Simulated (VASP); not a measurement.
# LaSi3Ir (I4mm) in VASP: single point with PBEsol

Aim: the single point of LaSi3Ir with PBEsol.

Program: VASP 6.6.1. These are calculated values, not measurements. Logs are shortened: lines on timing, memory, paths and dates and some standing lists are left out, and cuts for length are marked.

### 1 The cell of the first run

Symmetry: I4mm, No. 107, tetragonal system. Conventional cell: a = 4.255 Å, b = 4.255 Å, c = 9.809 Å, α = 90.00°, β = 90.00°, γ = 90.00°. Within 4.3 Å of La (site symmetry 4mm) lie 13 Si at 3.13 to 4.05 Å and 5 Ir at 3.37 to 3.39 Å and 4 La at 4.26 Å. Si (site symmetry 2mm) has 2 Ir at 2.38 Å and 6 Si at 2.59 to 3.01 Å and 2 La at 3.15 Å within 3.2 Å. Si (site symmetry 4mm) has 1 Ir at 2.37 Å and 4 Si at 2.59 Å and 4 La at 3.13 Å within 3.2 Å. Ir (site symmetry 4mm) has 5 Si at 2.37 to 2.38 Å within 3.1 Å.

### 2 Single point, PBEsol

Contents of INCAR:

```
SYSTEM = LaSi3Ir
PREC = Accurate ; ENCUT = 500
EDIFF = 1E-6 ; ISMEAR = 0
SIGMA = 0.05 ; LREAL = .FALSE.
LASPH = .TRUE. ; NELM = 200
ALGO = Normal ; ISIF = 2
LWAVE = .FALSE. ; LCHARG = .FALSE.
GGA = PS ; NBANDS = 24
GGA_COMPAT = .FALSE. ; LMAXMIX = 6
```

Contents of KPOINTS:

```
Automatic mesh
0
G
  10 10 10
  0 0 0
```

Contents of POSCAR:

```
LaSi3Ir
1.0
   -2.1277211006      2.1277211006      4.9043475981
    2.1277211006     -2.1277211006      4.9043475981
    2.1277211006      2.1277211006     -4.9043475981
La Si Ir
1 3 1
Direct
   -0.0011677924     -0.0011677924      0.0000000000
    0.7623897095      0.2623897095      0.5000000000
    0.2623897095      0.7623897095      0.5000000000
    0.4122183264      0.4122183264      0.0000000000
    0.6536700470      0.6536700470      0.0000000000
```

Potentials or basis: VASP PAW PBE potentials, release 64 (La, Si, Ir).

On the command line:

```console
cat potpaw_PBE.64/La/POTCAR potpaw_PBE.64/Si/POTCAR potpaw_PBE.64/Ir/POTCAR > POTCAR
mpirun -np 1 vasp_std > vasp.out
```

OUTCAR:

```text
SYSTEM = LaSi3Ir
   PREC = Accurate
   ENCUT = 500
   EDIFF = 1E-6
   ISMEAR = 0
   LREAL = .FALSE.
   LASPH = .TRUE.
   NELM = 200
   ISIF = 2
   GGA = PS

 ion  position               nearest neighbor table
   1  0.999  0.999  0.000-   4 3.13   4 3.13   4 3.13   4 3.13   2 3.15   3 3.15   3 3.15   2 3.15
                             2 3.35   2 3.35   3 3.35   3 3.35   5 3.37   5 3.37   5 3.37   5 3.37
   2  0.762  0.262  0.500-   5 2.38   5 2.38   4 2.59   4 2.59   3 3.01   3 3.01   3 3.01   3 3.01
                             1 3.15   1 3.15   1 3.35   1 3.35
   3  0.262  0.762  0.500-   5 2.38   5 2.38   4 2.59   4 2.59   2 3.01   2 3.01   2 3.01   2 3.01
                             1 3.15   1 3.15   1 3.35   1 3.35
   4  0.412  0.412  0.000-   5 2.37   3 2.59   2 2.59   3 2.59   2 2.59   1 3.13   1 3.13   1 3.13
                             1 3.13
   5  0.654  0.654  0.000-   4 2.37   2 2.38   3 2.38   2 2.38   3 2.38   1 3.37   1 3.37   1 3.37
                             1 3.37   1 3.39

  LATTYP: Found a body centered tetragonal cell.
 ALAT       =     4.2554422012
 C/A-ratio  =     2.3049767174

  Lattice vectors:

 A1 = (  -2.1277211006,   2.1277211006,   4.9043475981)
 A2 = (   2.1277211006,  -2.1277211006,   4.9043475981)
 A3 = (   2.1277211006,   2.1277211006,  -4.9043475981)

Analysis of symmetry for initial positions (statically):
=====================================================================
 Subroutine PRICEL returns:
 Original cell was already a primitive cell.

 Routine SETGRP: Setting up the symmetry group for a
 body centered tetragonal supercell.

 Subroutine GETGRP returns: Found  8 space group operations
 (whereof  8 operations were pure point group operations)
 out of a pool of 16 trial point group operations.

The static configuration has the point symmetry C_4v.

Analysis of symmetry for dynamics (positions and initial velocities):
=====================================================================
 Subroutine PRICEL returns:
 Original cell was already a primitive cell.

 Routine SETGRP: Setting up the symmetry group for a
 body centered tetragonal supercell.

 Subroutine GETGRP returns: Found  8 space group operations
 (whereof  8 operations were pure point group operations)
 out of a pool of 16 trial point group operations.

The dynamic configuration has the point symmetry C_4v.

 Subroutine INISYM returns: Found  8 space group operations
 (whereof  8 operations are pure point group operations),
 and found     1 'primitive' translations

----------------------------------------------------------------------------------------

                                     Primitive cell

  volume of cell :      88.8118

  direct lattice vectors                    reciprocal lattice vectors
    -2.127721101  2.127721101  4.904347598     0.000000000  0.234993205  0.101950359
     2.127721101 -2.127721101  4.904347598     0.234993205  0.000000000  0.101950359
     2.127721101  2.127721101 -4.904347598     0.234993205  0.234993205  0.000000000

  length of vectors
     5.753869961  5.753869961  5.753869961     0.256155582  0.256155582  0.332330577

  position of ions in fractional coordinates (direct lattice)
     0.998832208  0.998832208  0.000000000
     0.762389709  0.262389709  0.500000000
     0.262389709  0.762389709  0.500000000
     0.412218326  0.412218326  0.000000000
     0.653670047  0.653670047  0.000000000

  ion indices of the primitive-cell ions
   primitive index   ion index
                 1           1
                 2           2
                 3           3
                 4           4
                 5           5

----------------------------------------------------------------------------------------

 KPOINTS: Automatic mesh

Automatic generation of k-mesh.
 Grid dimensions read from file:
 generate k-points for:   10   10   10

 Generating k-lattice:

  Cartesian coordinates                     Fractional coordinates (reciprocal lattice)
     0.000000000  0.023499320  0.010195036     0.100000000  0.000000000 -0.000000000
     0.023499320  0.000000000  0.010195036     0.000000000  0.100000000 -0.000000000
     0.023499320  0.023499320  0.000000000     0.000000000  0.000000000  0.100000000

  Length of vectors
     0.025615558  0.025615558  0.033233058

  Shift w.r.t. Gamma in fractional coordinates (k-lattice)
     0.000000000  0.000000000  0.000000000

 Subroutine IBZKPT returns following result:
 ===========================================

 Found    102 irreducible k-points:

 Following reciprocal coordinates:
            Coordinates               Weight
  0.000000  0.000000  0.000000      1.000000
  0.100000  0.000000 -0.000000      8.000000
  0.200000  0.000000 -0.000000      8.000000
  0.300000  0.000000 -0.000000      8.000000
  0.400000  0.000000 -0.000000      8.000000
  0.500000  0.000000  0.000000      4.000000
[... 16 lines left out ...]
  0.300000  0.300000 -0.000000      8.000000
  0.400000  0.300000 -0.000000     16.000000
 [... further k-points ...]
   k-points           NKPTS =    102   k-points in BZ     NKDIM =    102   number of bands    NBANDS=     24
   number of dos      NEDOS =    301   number of ions     NIONS =      5
   total plane-waves  NPLWV =  74088
   dimension x,y,z NGX =    42 NGY =   42 NGZ =   42
   dimension x,y,z NGXF=    84 NGYF=   84 NGZF=   84
   ions per type =               1   3   1
   NGX,Y,Z   is equivalent  to a cutoff of  12.14, 12.14, 12.14 a.u.
   NGXF,Y,Z  is equivalent  to a cutoff of  24.27, 24.27, 24.27 a.u.
 SYSTEM =  LaSi3Ir
   PREC   = accura    normal or accurate (medium, high low for compatibility)
   ISTART =      0    job   : 0-new  1-cont  2-samecut
   ICHARG =      2    charge: 1-file 2-atom 10-const
   ISPIN  =      1    spin polarized calculation?
   LNONCOLLINEAR =      F non collinear calculations
   LSORBIT =      F    spin-orbit coupling
   LASPH  =      T    aspherical Exc in radial PAW
   ENCUT  =  500.0 eV  36.75 Ry    6.06 a.u.  10.49 10.49 10.49*2*pi/ulx,y,z
   NELM   =    200;   NELMIN=  2; NELMDL= -5     # of ELM steps
   EDIFF  = 0.1E-05   stopping-criterion for ELM
   LREAL  =      F    real-space projection
   EDIFFG = 0.1E-04   stopping-criterion for IOM
   NSW    =      0    number of steps for IOM
   IBRION =     -1    ionic relax: 0-MD 1-quasi-New 2-CG
   NFREE  =      0    steps in history (QN), initial steepest desc. (CG)
   ISIF   =      2    stress and relaxation
   ISYM   =      2    0-nonsym 1-usesym 2-fastsym
   POTIM  = 0.5000    time-step for ionic-motion
   TEBEG  =    0.0;   TEEND  =   0.0 temperature during run
   PSTRESS=    0.0 pullay stress
   NELECT =      32.0000    total number of electrons
   NUPDOWN=      -1.0000    fix difference up-down
   EMIN   =  10.00;   EMAX   =-10.00  energy-range for DOS
   EFERMI =   0.00;   METHOD = LEGACY
   ISMEAR =     0;   SIGMA  =   0.05  broadening in eV -4-tet -1-fermi 0-gaus
   EFERMI_NEDOS =   21; number of points for ismear=-14 and -15
   IALGO  =     38    algorithm
   IMIX   =      4    mixing-type and parameters
     AMIX     =   0.40;   BMIX     =  1.00
     AMIX_MAG =   1.60;   BMIX_MAG =  1.00
  volume/ion in A,a.u.               =      17.76       119.87
  Fermi-wavevector in a.u.,A,eV,Ry     =   1.164934  2.201406 18.464071  1.357071
  Thomas-Fermi vector in A             =   2.301466
   LORBIT       =      0    0 simple, 1 ext, 2 COOP (PROOUT), +10 PAW based schemes
   GGA     = PS    functional components
   LHFCALC =     F    Hartree Fock is set to
   AEXX    =    0.0000 exact exchange contribution
   IVDW    =     0    specifies the selected vdW correction
   LEPSILON=     F    determine dielectric tensor
   LRPA    =     F    only Hartree local field effects (RPA)
 non-spin polarized calculation
 Gauss-broadening in eV      SIGMA  =   0.05
  energy-cutoff  :      500.00
  volume of cell :       88.81
 maximum number of plane-waves:      2270
 NGX is ok and might be reduce to    42
   NGX = 21   NGY = 21   NGZ = 21

 number of electron      32.0000000 magnetization

 Free energy of the ion-electron system (eV)
  ---------------------------------------------------
  ext. energy  EPLUGINS =         0.00000000
  ---------------------------------------------------
  free energy    TOTEN  =       -37.00674652 eV

  energy without entropy =      -37.00405208  energy(sigma->0) =      -37.00539930

 E-fermi :   9.6183     XC(G=0): -11.3596

 val. band max:        9.6079992986   @ k =   0.5000   0.0000   0.0000
 cond. band min:       9.6309430645   @ k =  -0.1000  -0.2000   0.1000
 fundamental gap:      0.0229437659
 Fermi energy:         9.6183081787

 k-point     1 :       0.0000    0.0000    0.0000
  band No.  band energies     occupation
      1     -22.6368      2.00000
      2      -6.6666      2.00000
      3      -6.3824      2.00000
      4      -6.3824      2.00000
      5      -2.3251      2.00000
      6       2.8215      2.00000
[... 16 lines left out ...]
     23      12.3362      0.00000
     24      12.4757      0.00000

 k-point     2 :       0.1000    0.0000   -0.0000
  band No.  band energies     occupation
      1     -22.6349      2.00000
      2      -6.6680      2.00000
      3      -6.4312      2.00000
      4      -6.3788      2.00000
      5      -2.1957      2.00000
      6       2.5791      2.00000
[... 16 lines left out ...]
     23      12.3483      0.00000
     24      12.4813      0.00000

 k-point     3 :       0.2000    0.0000   -0.0000
  band No.  band energies     occupation
      1     -22.6298      2.00000
      2      -6.6761      2.00000
      3      -6.5456      2.00000
      4      -6.3694      2.00000
      5      -1.8414      2.00000
      6       1.9503      2.00000
[... 16 lines left out ...]
     23      12.3698      0.00000
     24      12.5101      0.00000
[... 514 lines left out ...]
 k-point    23 :       0.3000    0.3000   -0.0000
  band No.  band energies     occupation
      1     -22.6112      2.00000
      2      -6.6978      2.00000
      3      -6.6064      2.00000
      4      -6.5987      2.00000
      5      -0.5494      2.00000
      6       1.6433      2.00000
[... 16 lines left out ...]
     23      12.3026      0.00000
     24      12.5468      0.00000

 k-point    24 :       0.4000    0.3000   -0.0000
  band No.  band energies     occupation
      1     -22.6068      2.00000
      2      -6.7305      2.00000
      3      -6.6338      2.00000
      4      -6.5846      2.00000
      5      -0.1627      2.00000
      6       1.0785      2.00000
[... 16 lines left out ...]
     23      12.3015      0.00000
     24      12.5543      0.00000

 [... further k-points ...]

------------------------ aborting loop because EDIFF is reached ----------------------------------------

  FORCE on cell =-STRESS in cart. coord.  units (eV):
  Direction    XX          YY          ZZ          XY          YZ          ZX
  --------------------------------------------------------------------------------------
  -------------------------------------------------------------------------------------
  Total        0.1085864      0.1085864      0.1163931      0.0000000     -0.0000000      0.0000000
  in kB        1.9589142      1.9589142      2.0997478      0.0000000     -0.0000000      0.0000000
  external PRESSURE =       2.0058587 kB  Pullay stress =       0.0000000 kB

 VOLUME and BASIS-vectors are now :
 -----------------------------------------------------------------------------
  energy-cutoff  :      500.00
  volume of cell :       88.81
      direct lattice vectors                 reciprocal lattice vectors
    -2.127721101  2.127721101  4.904347598     0.000000000  0.234993205  0.101950359
     2.127721101 -2.127721101  4.904347598     0.234993205  0.000000000  0.101950359
     2.127721101  2.127721101 -4.904347598     0.234993205  0.234993205  0.000000000

 POSITION                                       TOTAL-FORCE (eV/Angst)
 -----------------------------------------------------------------------------------
      0.00000      0.00000      9.79724         0.000000      0.000000      0.004473
      0.00000      2.12772      2.57370         0.000000     -0.000000      0.023875
      2.12772      0.00000      2.57370        -0.000000      0.000000      0.023875
      0.00000      0.00000      4.04332        -0.000000     -0.000000     -0.019407
      0.00000      0.00000      6.41165        -0.000000     -0.000000     -0.032816
 -----------------------------------------------------------------------------------
    total drift:                               -0.000000     -0.000000      0.000898

  FREE ENERGIE OF THE ION-ELECTRON SYSTEM (eV)
  ---------------------------------------------------
  free  energy   TOTEN  =       -37.0067465180 eV

  energy  without entropy=      -37.0040520832  energy(sigma->0) =      -37.00539930
```

It took 12 min on 1 thread of Intel Xeon 8259CL, shared host; peak memory 0.45 GiB.

What came out:

```
Free energy            : -37.0067 eV
Pressure               : 0.2 GPa
Largest force          : 0.033 eV/Å
Band gap on the k mesh : zero (bands 16 and 17 overlap by 1.66 eV)
```

Forces in eV/Å, atoms in the order of the input:
```
La   0.000  0.000  0.004
Si   0.000  0.000  0.024
Si   0.000  0.000  0.024
Si   0.000  0.000 -0.019
Ir   0.000  0.000 -0.033
```

Levels at points of the mesh, in eV from the Fermi level:
```tsv
k point	band 14	band 15	band 16	band 17	band 18	band 19
(0.00, 0.00, 0.00)	-1.70	-1.70	0.09	0.09	1.19	1.94
(0.50, 0.00, 0.00)	-2.22	-1.46	-0.60	-0.01	1.61	2.04
(0.50, 0.50, 0.00)	-2.79	-2.18	-1.91	1.92	2.13	2.40
(0.50, 0.50, 0.50)	-2.29	-0.40	0.65	0.65	1.43	1.49
```

Caveat: the PAW data sets were made with another functional, which shifts forces and pressure a little; spin-orbit coupling is left out, which moves the levels of the heavy elements.
